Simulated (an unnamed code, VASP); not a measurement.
**HgTe (Coloradoite): VASP beside the unnamed code**

Aim: how closely do two programs agree when they are given the same cell, functional and k mesh? The cell is taken from a series of runs on this material, whose earlier steps may have relaxed, scaled, displaced or heated it; both programs get it as it stands.

Main program and level: unnamed code; plane waves, with VASP 6.6.1 beside it; LDA.

## Step 1: Starting point

It takes space group F-43m (No. 216, cubic). The conventional cell has a = 6.435 Å, b = 6.435 Å, c = 6.435 Å, α = 90.00°, β = 90.00°, γ = 90.00°. Nearest to Hg lie 4 Te at 2.79 Å. Nearest to Te lie 4 Hg at 2.79 Å. Farther neighbours and most contacts between anions are not listed.

Structure file:

```xyz
2
Lattice="0.0000 3.2173 3.2173 3.2173 0.0000 3.2173 3.2173 3.2173 0.0000" Properties=species:S:1:pos:R:3 pbc="T T T"
Hg    0.0000    0.0000    0.0000
Te    1.6087    1.6087    1.6087
```

## Step 2: VASP: relaxation of cell and atoms, LDA

The relaxed volume is the usual yardstick between codes: in a stiff, nearly cubic crystal its relative difference is about their pressure difference at one cell divided by the bulk modulus.

Lines of VASP's logs that name or quote its potential files are left out.

Input file INCAR:

```
ALGO = Normal
EDIFF = 1E-6
EDIFFG = -0.001
ENCUT = 600
GGA = CA
IBRION = 2
ISIF = 3
ISMEAR = 1
LASPH = True
LCHARG = False
LREAL = False
LWAVE = False
NELM = 100
NSW = 80
PREC = Accurate
SIGMA = 0.2
```

Input file POSCAR:

```
HgTe
1.0
    0.0000000000      3.2173020251      3.2173020251
    3.2173020251      0.0000000000      3.2173020251
    3.2173020251      3.2173020251      0.0000000000
Hg Te
1 1
Direct
    0.0000000000      0.0000000000      0.0000000000
    0.2500000000      0.2500000000      0.2500000000
```

Input file KPOINTS:

```
k-points
0
Gamma
  14 14 14
```

PAW data sets: Hg and Te (LDA family, release 64).

The run is started by

```sh
> mpirun -np 1 vasp_std > vasp.out
```

Numbers of over 12 decimals in the logs are rounded to 6 here.

The log of the run:

```text
[banner, memory and clock lines left out]
POSCAR found type information on POSCAR HgTe
 POSCAR found :  2 types and       2 ions
 LDA part: xc-table for (Slater(with rela. corr.)+CA(PZ))
 , standard interpolation
 POSCAR, INCAR and KPOINTS ok, starting setup
 FFT: planning ... GRIDC
 FFT: planning ... GRID_SOFT
 FFT: planning ... GRID
 WAVECAR not read
 entering main loop
N       E                     dE             d eps       ncg     rms          rms(c)
DAV:   1     0.116753173846E+03    0.11675E+03   -0.87885E+03  2704   0.135E+03
DAV:   2    -0.271849873392E+00   -0.11703E+03   -0.11051E+03  2919   0.282E+02
DAV:   3    -0.521961292566E+01   -0.49478E+01   -0.49229E+01  3334   0.597E+01
DAV:   4    -0.526933560414E+01   -0.49723E-01   -0.49712E-01  3686   0.560E+00
DAV:   5    -0.526955676538E+01   -0.22116E-03   -0.22116E-03  3284   0.324E-01    0.789E+00
DAV:   6    -0.505495866456E+01    0.21460E+00   -0.51015E-01  3104   0.109E+01    0.626E+00
DAV:   7    -0.504153967679E+01    0.13419E-01   -0.10781E-01  2999   0.265E+00    0.221E+00
DAV:   8    -0.503878064934E+01    0.27590E-02   -0.11695E-02  2809   0.151E+00    0.611E-01
DAV:   9    -0.503839711886E+01    0.38353E-03   -0.83566E-04  3162   0.357E-01    0.141E-01
DAV:  10    -0.503838922504E+01    0.78938E-05   -0.73405E-05  3060   0.909E-02    0.572E-02
DAV:  11    -0.503839094967E+01   -0.17246E-05   -0.19819E-05  3114   0.475E-02    0.288E-02
DAV:  12    -0.503838980688E+01    0.11428E-05   -0.34922E-06  2849   0.195E-02    0.138E-02
DAV:  13    -0.503838982473E+01   -0.17855E-07   -0.21232E-07  1432   0.337E-03
   1 F= -.50383898E+01 E0= -.50385900E+01  d E =-.503839E+01
[...]
2 F= -.50387041E+01 E0= -.50389130E+01  d E =-.314279E-03
[...]
3 F= -.50387654E+01 E0= -.50389719E+01  d E =-.375534E-03
       N       E                     dE             d eps       ncg     rms          rms(c)
DAV:   1    -0.503883929865E+01   -0.73918E-04   -0.14656E-03  2989   0.484E-01    0.650E-02
DAV:   2    -0.503877231170E+01    0.66987E-04   -0.17651E-04  2884   0.204E-01    0.216E-02
DAV:   3    -0.503876595096E+01    0.63607E-05   -0.19337E-05  2839   0.435E-02    0.209E-02
DAV:   4    -0.503876495181E+01    0.99915E-06   -0.20974E-06  2682   0.130E-02
   4 F= -.50387650E+01 E0= -.50389709E+01  d E =-.375127E-03
[... lines that VASP prints between these steps are left out, but for these:]
 ZBRENT: interpolating
 reached required accuracy - stopping structural energy minimisation
```

Parts of OUTCAR (step 2):

```text
 ion  position               nearest neighbor table
   1  0.000  0.000  0.000-   2 2.79   2 2.79   2 2.79   2 2.79
   2  0.250  0.250  0.250-   1 2.79   1 2.79   1 2.79   1 2.79

----------------------------------------------------------------------------------------

  volume of cell :      66.6048

  direct lattice vectors                    reciprocal lattice vectors
     0.000000000  3.217302025  3.217302025    -0.155409718  0.155409718  0.155409718
     3.217302025  0.000000000  3.217302025     0.155409718 -0.155409718  0.155409718
     3.217302025  3.217302025  0.000000000     0.155409718  0.155409718 -0.155409718

 Following reciprocal coordinates:
            Coordinates               Weight
  0.000000  0.000000  0.000000      1.000000
  0.071429  0.000000  0.000000      8.000000
  0.142857  0.000000  0.000000      8.000000
  0.214286  0.000000  0.000000      8.000000
  0.285714  0.000000  0.000000      8.000000
  0.357143  0.000000  0.000000      8.000000
  0.428571  0.000000  0.000000      8.000000
  0.500000  0.000000  0.000000      4.000000
  0.071429  0.071429  0.000000      6.000000
  0.142857  0.071429  0.000000     24.000000
  0.214286  0.071429  0.000000     24.000000
  0.285714  0.071429  0.000000     24.000000
  0.357143  0.071429  0.000000     24.000000
  0.428571  0.071429  0.000000     24.000000
  0.500000  0.071429  0.000000     24.000000
 -0.428571  0.071429  0.000000     24.000000
 -0.357143  0.071429  0.000000     24.000000
 -0.285714  0.071429  0.000000     24.000000
 -0.214286  0.071429  0.000000     24.000000
 -0.142857  0.071429  0.000000     24.000000
 -0.071429  0.071429  0.000000     12.000000
  0.142857  0.142857  0.000000      6.000000
  0.214286  0.142857  0.000000     24.000000
  0.285714  0.142857  0.000000     24.000000
 [... further k-points ...]
   k-points           NKPTS =    104   k-points in BZ     NKDIM =    104   number of bands    NBANDS=     13
   number of dos      NEDOS =    301   number of ions     NIONS =      2
   total plane-waves  NPLWV =  46656
[...]
2      -4.4203      2.00000
      3      -4.3991      2.00000
      4      -4.3967      2.00000
      5      -3.9022      2.00000
      6      -3.8854      2.00000
      7       0.9926      2.00000
      8       2.6164      2.01165
      9       2.6582      2.02276
     10       3.8896     -0.00000
     11       6.6520     -0.00000
     12       7.5700      0.00000
     13       7.6075      0.00000

 k-point    11 :       0.2143    0.0714    0.0000
  band No.  band energies     occupation
      1      -8.9172      2.00000
      2      -4.3935      2.00000
      3      -4.3704      2.00000
      4      -4.3489      2.00000
      5      -3.9058      2.00000
      6      -3.8832      2.00000
      7       0.2008      2.00000
      8       2.3854      2.00004
      9       2.4503      2.00028
     10       4.0917     -0.00000
     11       6.8174     -0.00000
     12       7.8244      0.00000
     13       7.8886      0.00000

 k-point    12 :       0.2857    0.0714    0.0000
  band No.  band energies     occupation
      1      -8.7929      2.00000
      2      -4.3618      2.00000
      3      -4.3407      2.00000
      4      -4.2537      2.00000
      5      -3.9032      2.00000
      6      -3.8793      2.00000
      7      -0.6311      2.00000
      8       2.1692      2.00000
      9       2.2036      2.00000
     10       4.1146     -0.00000
     11       7.2298      0.00000
     12       8.0887      0.00000
     13       8.1209      0.00000

 k-point    13 :       0.3571    0.0714    0.0000
  band No.  band energies     occupation
      1      -8.6677      2.00000
      2      -4.3345      2.00000
      3      -4.3166      2.00000
      4      -4.0926      2.00000
      5      -3.8896      2.00000
      6      -3.8735      2.00000
      7      -1.4228      2.00000
      8       1.9665      2.00000
      9       2.0023      2.00000
     10       4.0534     -0.00000
     11       7.5557      0.00000
     12       8.1598      0.00000
     13       8.6194      0.00000

 [... further k-points ...]

------------------------ aborting loop because EDIFF is reached ----------------------------------------

  FORCE on cell =-STRESS in cart. coord.  units (eV):
  Direction    XX          YY          ZZ          XY          YZ          ZX
  --------------------------------------------------------------------------------------
  augment     8.87692     8.87692     8.87692    -0.00001    -0.00001    -0.00001
  -------------------------------------------------------------------------------------
  Total       -0.0018691     -0.0018691     -0.0018691      0.0000000      0.0000000      0.0000000
  in kB       -0.0447017     -0.0447017     -0.0447017      0.0000000      0.0000000      0.0000000
  external PRESSURE =      -0.0447017 kB  Pullay stress =       0.0000000 kB

 VOLUME and BASIS-vectors are now :
 -----------------------------------------------------------------------------
  energy-cutoff  :      600.00
  volume of cell :       66.99
      direct lattice vectors                 reciprocal lattice vectors
    -0.000000000  3.223499674  3.223499674    -0.155110920  0.155110920  0.155110920
     3.223499674  0.000000000  3.223499674     0.155110920 -0.155110920  0.155110920
     3.223499674  3.223499674 -0.000000000     0.155110920  0.155110920 -0.155110920

 POSITION                                       TOTAL-FORCE (eV/Angst)
 -----------------------------------------------------------------------------------
      0.00000      0.00000      0.00000        -0.000000      0.000000     -0.000000
      1.61175      1.61175      1.61175         0.000000     -0.000000      0.000000
 -----------------------------------------------------------------------------------
    total drift:                               -0.000000     -0.000000     -0.000000

  FREE ENERGIE OF THE ION-ELECTRON SYSTEM (eV)
  ---------------------------------------------------
  free  energy   TOTEN  =        -5.0387649518 eV

  energy  without entropy=       -5.0393827024  energy(sigma->0) =       -5.03897087

 reached required accuracy - stopping structural energy minimisation

[... 11 further parts left out ...]
```

CONTCAR:

```
HgTe
   1.00000000000000
    -0.0000000000000000    3.2234996744763591    3.2234996744763591
     3.2234996744763591    0.0000000000000000    3.2234996744763591
     3.2234996744763591    3.2234996744763591   -0.0000000000000000
  Hg              Te
     1     1
Direct
     0.0000000000000000    0.0000000000000000    0.0000000000000000
     0.2500000000000000    0.2500000000000000    0.2500000000000000
```

## Step 3: unnamed code: relaxation of cell and atoms, LDA

The unnamed code runs on its default PAW (the set named soft_2) files.

The same cell, functional (in two slightly different forms), mesh and smearing now go to the unnamed code, which takes its cutoff from its data sets.

Input file input.yaml:

```yaml
crystal:
  lattice:
    - [0.0, 3.2173020251, 3.2173020251]
    - [3.2173020251, 0.0, 3.2173020251]
    - [3.2173020251, 3.2173020251, 0.0]
  atoms:
    - { symbol: Hg, position: [0.0, 0.0, 0.0] }
    - { symbol: Te, position: [0.25, 0.25, 0.25] }
kpoints:
  mp_grid: { grid: [14, 14, 14] }
hamiltonian:
  xc: lda
scf:
  occupations: { method: methfessel_paxton, width: 0.2 }
output:
  forces: true
  stress: true
  eigenvalues: true
relax:
  adjacent_minimum: "off"
  f_tol: 0.001
  max_steps: 60
  cell: { stress_tol: 0.01 }
```

The run is started by

```sh
> dft run input.yaml --threads 4 --pin off --max-ram 8192MiB --backend cpu --events-out ev --progress --plain --runs-dir out
```

The log of the run:

```text
Engine: dft, aarch64-unknown-linux-gnu
Pseudopotentials: kind: paw
Pseudopotential: Hg, paw, valence charge 20, recommended cutoff 420 eV (normal), Hg.paw
Pseudopotential: Te, paw, valence charge 16, recommended cutoff 420 eV (normal), Te.paw
Functional definition: SPW92
  exchange = slater_x
  correlation = pw_c
Crystal: 2 atoms, lattice volume = 66.605 Å³
Basis set: ecut = 420 eV, 1291 PW (Γ)
Bands: 22, of which v1, the nominal top of the filled ones, is band 18 counted from 1 (17 counted from 0)
Symmetry: 24 space group operations
Space group: F-43m (ITA 216), of the structure as read, at distance tolerance 4.1e-5 Å
k-points: 104 of 2744 (time reversal used)
Non-local potential: Hg, projectors of the file, l = 0: 3, l = 1: 2, l = 2: 2, l = 3: 1
Non-local potential: Te, projectors of the file, l = 0: 2, l = 1: 2, l = 2: 2, l = 3: 2
PAW form: soft (Blöchl's): semilocal exchange-correlation on the pseudo side does not see the compensation charge
PAW frozen core: Hg, regenerated for the run's functional, and the local potential with it (the file was generated under x = pbe(κ = 0.804, μ = 0.219515), c = pbe(β = 0.066725))
PAW frozen core: Te, regenerated for the run's functional, and the local potential with it (the file was generated under x = pbe(κ = 0.804, μ = 0.219515), c = pbe(β = 0.066725))
PAW one-centre angular grid: Hg, 590 points (default); XC on 64 Gauss nodes
PAW one-centre angular grid: Te, 590 points (default); XC on 64 Gauss nodes
Initial density: superposition of atomic densities (neutral atoms: chi_scale 0, normalization atom), corrected by the library's trained network
Initial wavefunctions: pseudopotential atomic-orbital guess
Functional: x = slater, c = lda
SCF iter   1: F=—  HF=-20349.891862 eV  |F-HF|=—  |Δ(HF+E_count)|=         —  Δρ=4.53e-3  dr2=9.38e-3  ethr=1.77e-3  ⟨swp⟩=5.7  Hψ=10243  notcnv=0
preconditioner: auto → none  [insulator: Δε(μ)=0.304 eV  Ē_g=10.562 eV  σ=0.200 eV  W_gap=0.74  n_scr=14 (ndim 8)  ℏωp=19.3 eV  f_vac=0.180  D(μ)=0.04/eV (n_scr^D=0)  ε∞_Penn≈4.3]
SCF iter   2: F=—  HF=-20349.888715 eV  |F-HF|=—  |Δ(HF+E_count)|=   3.15e-3  S|Δr|=    0.00e0  Δρ=1.89e-3  dr2=8.35e-4  ethr=2.61e-5  ⟨swp⟩=2.0  Hψ=4554  notcnv=0
SCF iter   3: F=—  HF=-20349.888746 eV  |F-HF|=—  |Δ(HF+E_count)|=   3.08e-5  S|Δr|=    0.00e0  Δρ=6.97e-4  dr2=1.24e-4  ethr=2.32e-6  ⟨swp⟩=1.0  Hψ=2288  notcnv=0
SCF iter   4: F=—  HF=-20349.888756 eV  |F-HF|=—  |Δ(HF+E_count)|=   1.02e-5  S|Δr|=    0.00e0  Δρ=9.49e-5  dr2=7.91e-6  ethr=3.45e-7  ⟨swp⟩=2.1  Hψ=3119  notcnv=0
SCF iter   5: F=—  HF=-20349.888752 eV  |F-HF|=—  |Δ(HF+E_count)|=   4.74e-6  S|Δr|=    0.00e0  Δρ=1.80e-5  dr2=1.65e-7  ethr=2.20e-8  ⟨swp⟩=2.0  Hψ=3124  notcnv=0
SCF iter   6: F=-20349.888751 eV  HF=-20349.888752 eV  |F-HF|=6.32e-9  |Δ(HF+E_count)|=   2.00e-8  S|Δr|=    0.00e0  Δρ=4.38e-6  dr2=1.03e-8  ethr=2.78e-10  ⟨swp⟩=6.6  Hψ=9974  notcnv=0
SCF 1 converged in 6 iterations: F = -20349.888751 eV  dr2 = 1.03e-8
  greatest PAW one-centre occupation: 1.000 electrons in one spin orbital (limit 2), on the Hg atom at site 0 (counted from 0), in its partial waves of l = 0
relax step   1: F+E_penalty+E_count = -20349.88875150 eV  Δ(F+E_penalty+E_count) = +0.000e0 eV  max|allowed force component| = 6.014e-17 eV/Å  Δτ_max = 0.0000 Å  P = -0.003 GPa  Ω = 66.605 Å³  (6 SCF iters, dr2 threshold 1.00e-7 eV, accepted)
Initial density: handed on by an earlier stage of this run
Initial wavefunctions: pseudopotential atomic-orbital guess (no wavefunctions were taken with the density)
iter 1 solved again at ethr=1.22e-7 eV; its pass at ethr=3.10e-3 eV (dr2=4.40e-5 eV) is discarded
SCF iter   1: F=—  HF=-20349.888752 eV  |F-HF|=—  |Δ(HF+E_count)|=         —  Δρ=4.72e-6  dr2=1.29e-8  ethr=1.22e-7  ⟨swp⟩=4.0  Hψ=16670  notcnv=0
eigensolver tolerance schedule: the retry pair's looser diagonalisation over-reported the residual by 3418.78 of it (diagonalisation noise at 0.16 of the residual, at the tolerance the schedule requests for it); recorded, not acted on — ethr = c·dr2/N_el stays at c = 1.0e-1
preconditioner: auto → none  [insulator: Δε(μ)=0.312 eV  Ē_g=10.583 eV  σ=0.200 eV  W_gap=0.74  n_scr=14 (ndim 8)  ℏωp=19.3 eV  f_vac=0.171  D(μ)=0.04/eV (n_scr^D=0)  ε∞_Penn≈4.3]
SCF iter   2: F=—  HF=-20349.888752 eV  |F-HF|=—  |Δ(HF+E_count)|=   2.74e-7  S|Δr|=    0.00e0  Δρ=1.97e-6  dr2=3.18e-9  ethr=3.57e-11  ⟨swp⟩=3.0  Hψ=4969  notcnv=0
SCF iter   3: F=—  HF=-20349.888752 eV  |F-HF|=—  |Δ(HF+E_count)|=  7.02e-10  S|Δr|=    0.00e0  Δρ=9.00e-7  dr2=2.96e-10  ethr=8.82e-12  ⟨swp⟩=2.0  Hψ=3121  notcnv=0
SCF iter   4: F=—  HF=-20349.888752 eV  |F-HF|=—  |Δ(HF+E_count)|=  1.60e-10  S|Δr|=    0.00e0  Δρ=1.75e-7  dr2=2.15e-11  ethr=8.23e-13 (applied; sched 1.00e-12)  ⟨swp⟩=2.7  Hψ=3524  notcnv=0
SCF iter   5: F=—  HF=-20349.888752 eV  |F-HF|=—  |Δ(HF+E_count)|=    0.00e0  S|Δr|=    0.00e0  Δρ=6.03e-8  dr2=2.86e-12  ethr=5.98e-14 (applied; sched 1.00e-12)  ⟨swp⟩=2.6  Hψ=3572  notcnv=0
SCF iter   6: F=-20349.888752 eV  HF=-20349.888752 eV  |F-HF|=7.28e-12  |Δ(HF+E_count)|=  3.64e-12  S|Δr|=    0.00e0  Δρ=1.99e-8  dr2=2.28e-13  ethr=1.00e-12  ⟨swp⟩=5.2  Hψ=8546  notcnv=0
SCF 2 converged in 6 iterations: F = -20349.888752 eV  dr2 = 2.28e-13
relax step   2: F+E_penalty+E_count = -20349.88875150 eV  Δ(F+E_penalty+E_count) = -4.628e-9 eV  max|allowed force component| = 8.211e-17 eV/Å  Δτ_max = 0.0000 Å  P = -0.003 GPa  Ω = 66.605 Å³  stress off target by 3.02e-3 GPa  SCF on the basis re-selected at this cell (its energy is not comparable with the rows above)  (6 SCF iters)
basis re-selected at this cell: Δ(F+E_penalty+E_count) = -4.628e-9 eV, ΔP = +0.000 GPa vs the last step (what re-selecting the basis moved, of the pressure what is left beyond the Pulay correction that the steps carried, after the strain that the cell walked since its last selection, with what the two solves' SCF thresholds leave and, on support functions, any second-order correction that the steps lacked; it is no m [...]
SCF converged after 6 iterations
Stability not checked: this state was not tested for a lower state beside it, because cold or Methfessel-Paxton smearing, or corrected tetrahedra, fill the levels in a way that the test cannot read (fill_not_monotonic; see scf.lower_state_search)
Free energy (F): -20349.888752 eV
Harris-Foulkes:  -20349.888752 eV  (|F-HF|=7.28e-12)
Internal energy: -20349.889366 eV  (E = F + TS)
E sigma→0 (E₀):  -20349.888905 eV
Entropy (-TS):   0.000614 eV (0.307 meV/atom)
Fermi energy:    8.671327 eV
Step filling:    the computed levels leave a gap of 0.0000 eV = 0.0 smearing widths at the electron count; against every level under it full and every level over it empty, smearing changes F+E_penalty+E_count by +0.201 meV and its σ→0 estimate by +0.048 meV
--- Per-component energies (eV) ---
  E_band       = -777.503597
  E_kinetic    = 786.099474
  E_local      = -4787.866255  (includes V_loc(G=0)·N_el)
  E_nonlocal   = -224.508638
  E_hartree    = 2322.633043
  E_xc         = -342.783213
  E_vxc        = -366.865458  (∫ρ·V_xc dr)
  E_paw        = -14165.095672  (= ΣΔE_a)
  E_vpaw       = -829.629484  (= ΣTr[D̂ρ^β])
  E_aug_tail   = 0.000650  (compensation charges beyond the density's cutoff)
  E_ewald      = -3939.623508
  E_core_change = 1.254754  (= ΣΔE_core)
  E_smearing   = 0.000614  (= −TS)
  E_closure    = -0.000000  (closes the sum)
  Σ components = -20349.888752   (vs F -20349.888752, Δ=0.00e0)
--- Forces (eV/Å), atoms counted from 1 ---
  atom   1  Hg     0.00000000     0.00000000     0.00000000
  atom   2  Te    -0.00000000     0.00000000     0.00000000
  max |Σ_I F_I| component: 9.48e-17 eV/Å
--- Stress (GPa, compression-positive) ---
       -0.003018      -0.000000      -0.000000
       -0.000000      -0.003018       0.000000
        0.000000       0.000000      -0.003018
  P = ⅓ Tr σ = -0.0030 GPa (-0.030 kbar)
--- Band table (eV; the first three rows and the last of 104) ---
  k-point 0: bands = [... 14 lower, 1.7553, 7.7306, 8.6221, 8.6221, 8.6221, 12.7890, 12.7890, 12.7890]
  k-point 1: bands = [... 14 lower, 1.7544, 7.2671, 8.5586, 8.5586, 8.9342, 12.6857, 12.8736, 12.8736]
  k-point 2: bands = [... 14 lower, 1.7525, 6.4592, 8.3915, 8.3915, 9.2713, 12.6937, 13.0877, 13.0877]
  k-point 103: bands = [... 14 lower, 2.3762, 2.9691, 5.8735, 6.0007, 11.6291, 12.7908, 14.1672, 14.7729]
--- Relaxed structure (1 steps of the walk, 1 accepted, 1 SCFs on fresh bases) ---
  F+E_penalty+E_count = -20349.88875150 eV   max|allowed force component| = 8.211e-17 eV/Å   (the final SCF, on the basis selected at the relaxed cell)
  cell:  # Å, volume = 66.6048 Å³
    - [0.0, 3.2173020251, 3.2173020251]
    - [3.2173020251, 0.0, 3.2173020251]
    - [3.2173020251, 3.2173020251, 0.0]
  atoms:
    - { symbol: Hg, position: [0.0, 0.0, 0.0] }
    - { symbol: Te, position: [0.250000, 0.250000, 0.250000] }
```

The job ended after 7.6 s (4 threads of Arm Neoverse V2, shared host; peak memory 0.49 GiB).

## Step 4: Side by side

Known differences besides the potentials themselves: the two LDA forms differ slightly; the data sets hold 36 valence electrons in the unnamed code (on its default PAW (the set named soft_2) files) and 18 in VASP; the cutoff is 420 eV in the unnamed code and 600 eV in VASP; VASP's log shows a relativistic correction to its local exchange, the unnamed code's none; the unnamed code adds a Pulay correction to the stress that steers its cell, VASP none. Total energies have different zeros and are not compared.

Compared:

```csv
quantity,unnamed code,VASP,difference
volume (Å³),66.60,66.99,-0.58 %
"edge a after relaxation, in the typed setting (Å)",4.550,4.559,-0.19 %
```

## Step 5: Results

```yaml
difference_in_volume_relaxation_of_cell_and_atoms_lda: -0.58 %
```

In words: The difference in volume is -0.58 % (relaxation of cell and atoms, LDA), within the 1.2 % picked in this series as the mark of a large difference, as far as the stopping tolerances let one tell. The data sets hold unlike numbers of valence electrons (36 in the unnamed code and 18 in VASP), so part of the differences may come from the potentials. Such differences can come from data sets, numerical settings and the points named under the comparisons, not from the functional's error against experiment.

[Lines on the potential files, build, host, timing and source positions are cut from VASP's logs without a mark.]

[Logs are printed without paths, hosts, clocks, repeated set-up lines and the standing remarks that a program may print on its own settings, such as how far it seeks lower states.]

[Hosts, paths, dates, database ids (printed as entryN), source tags and the programs' standing remarks are cut or masked in the printed files.]

[VASP runs that did not converge can be left out without a line of their own.]
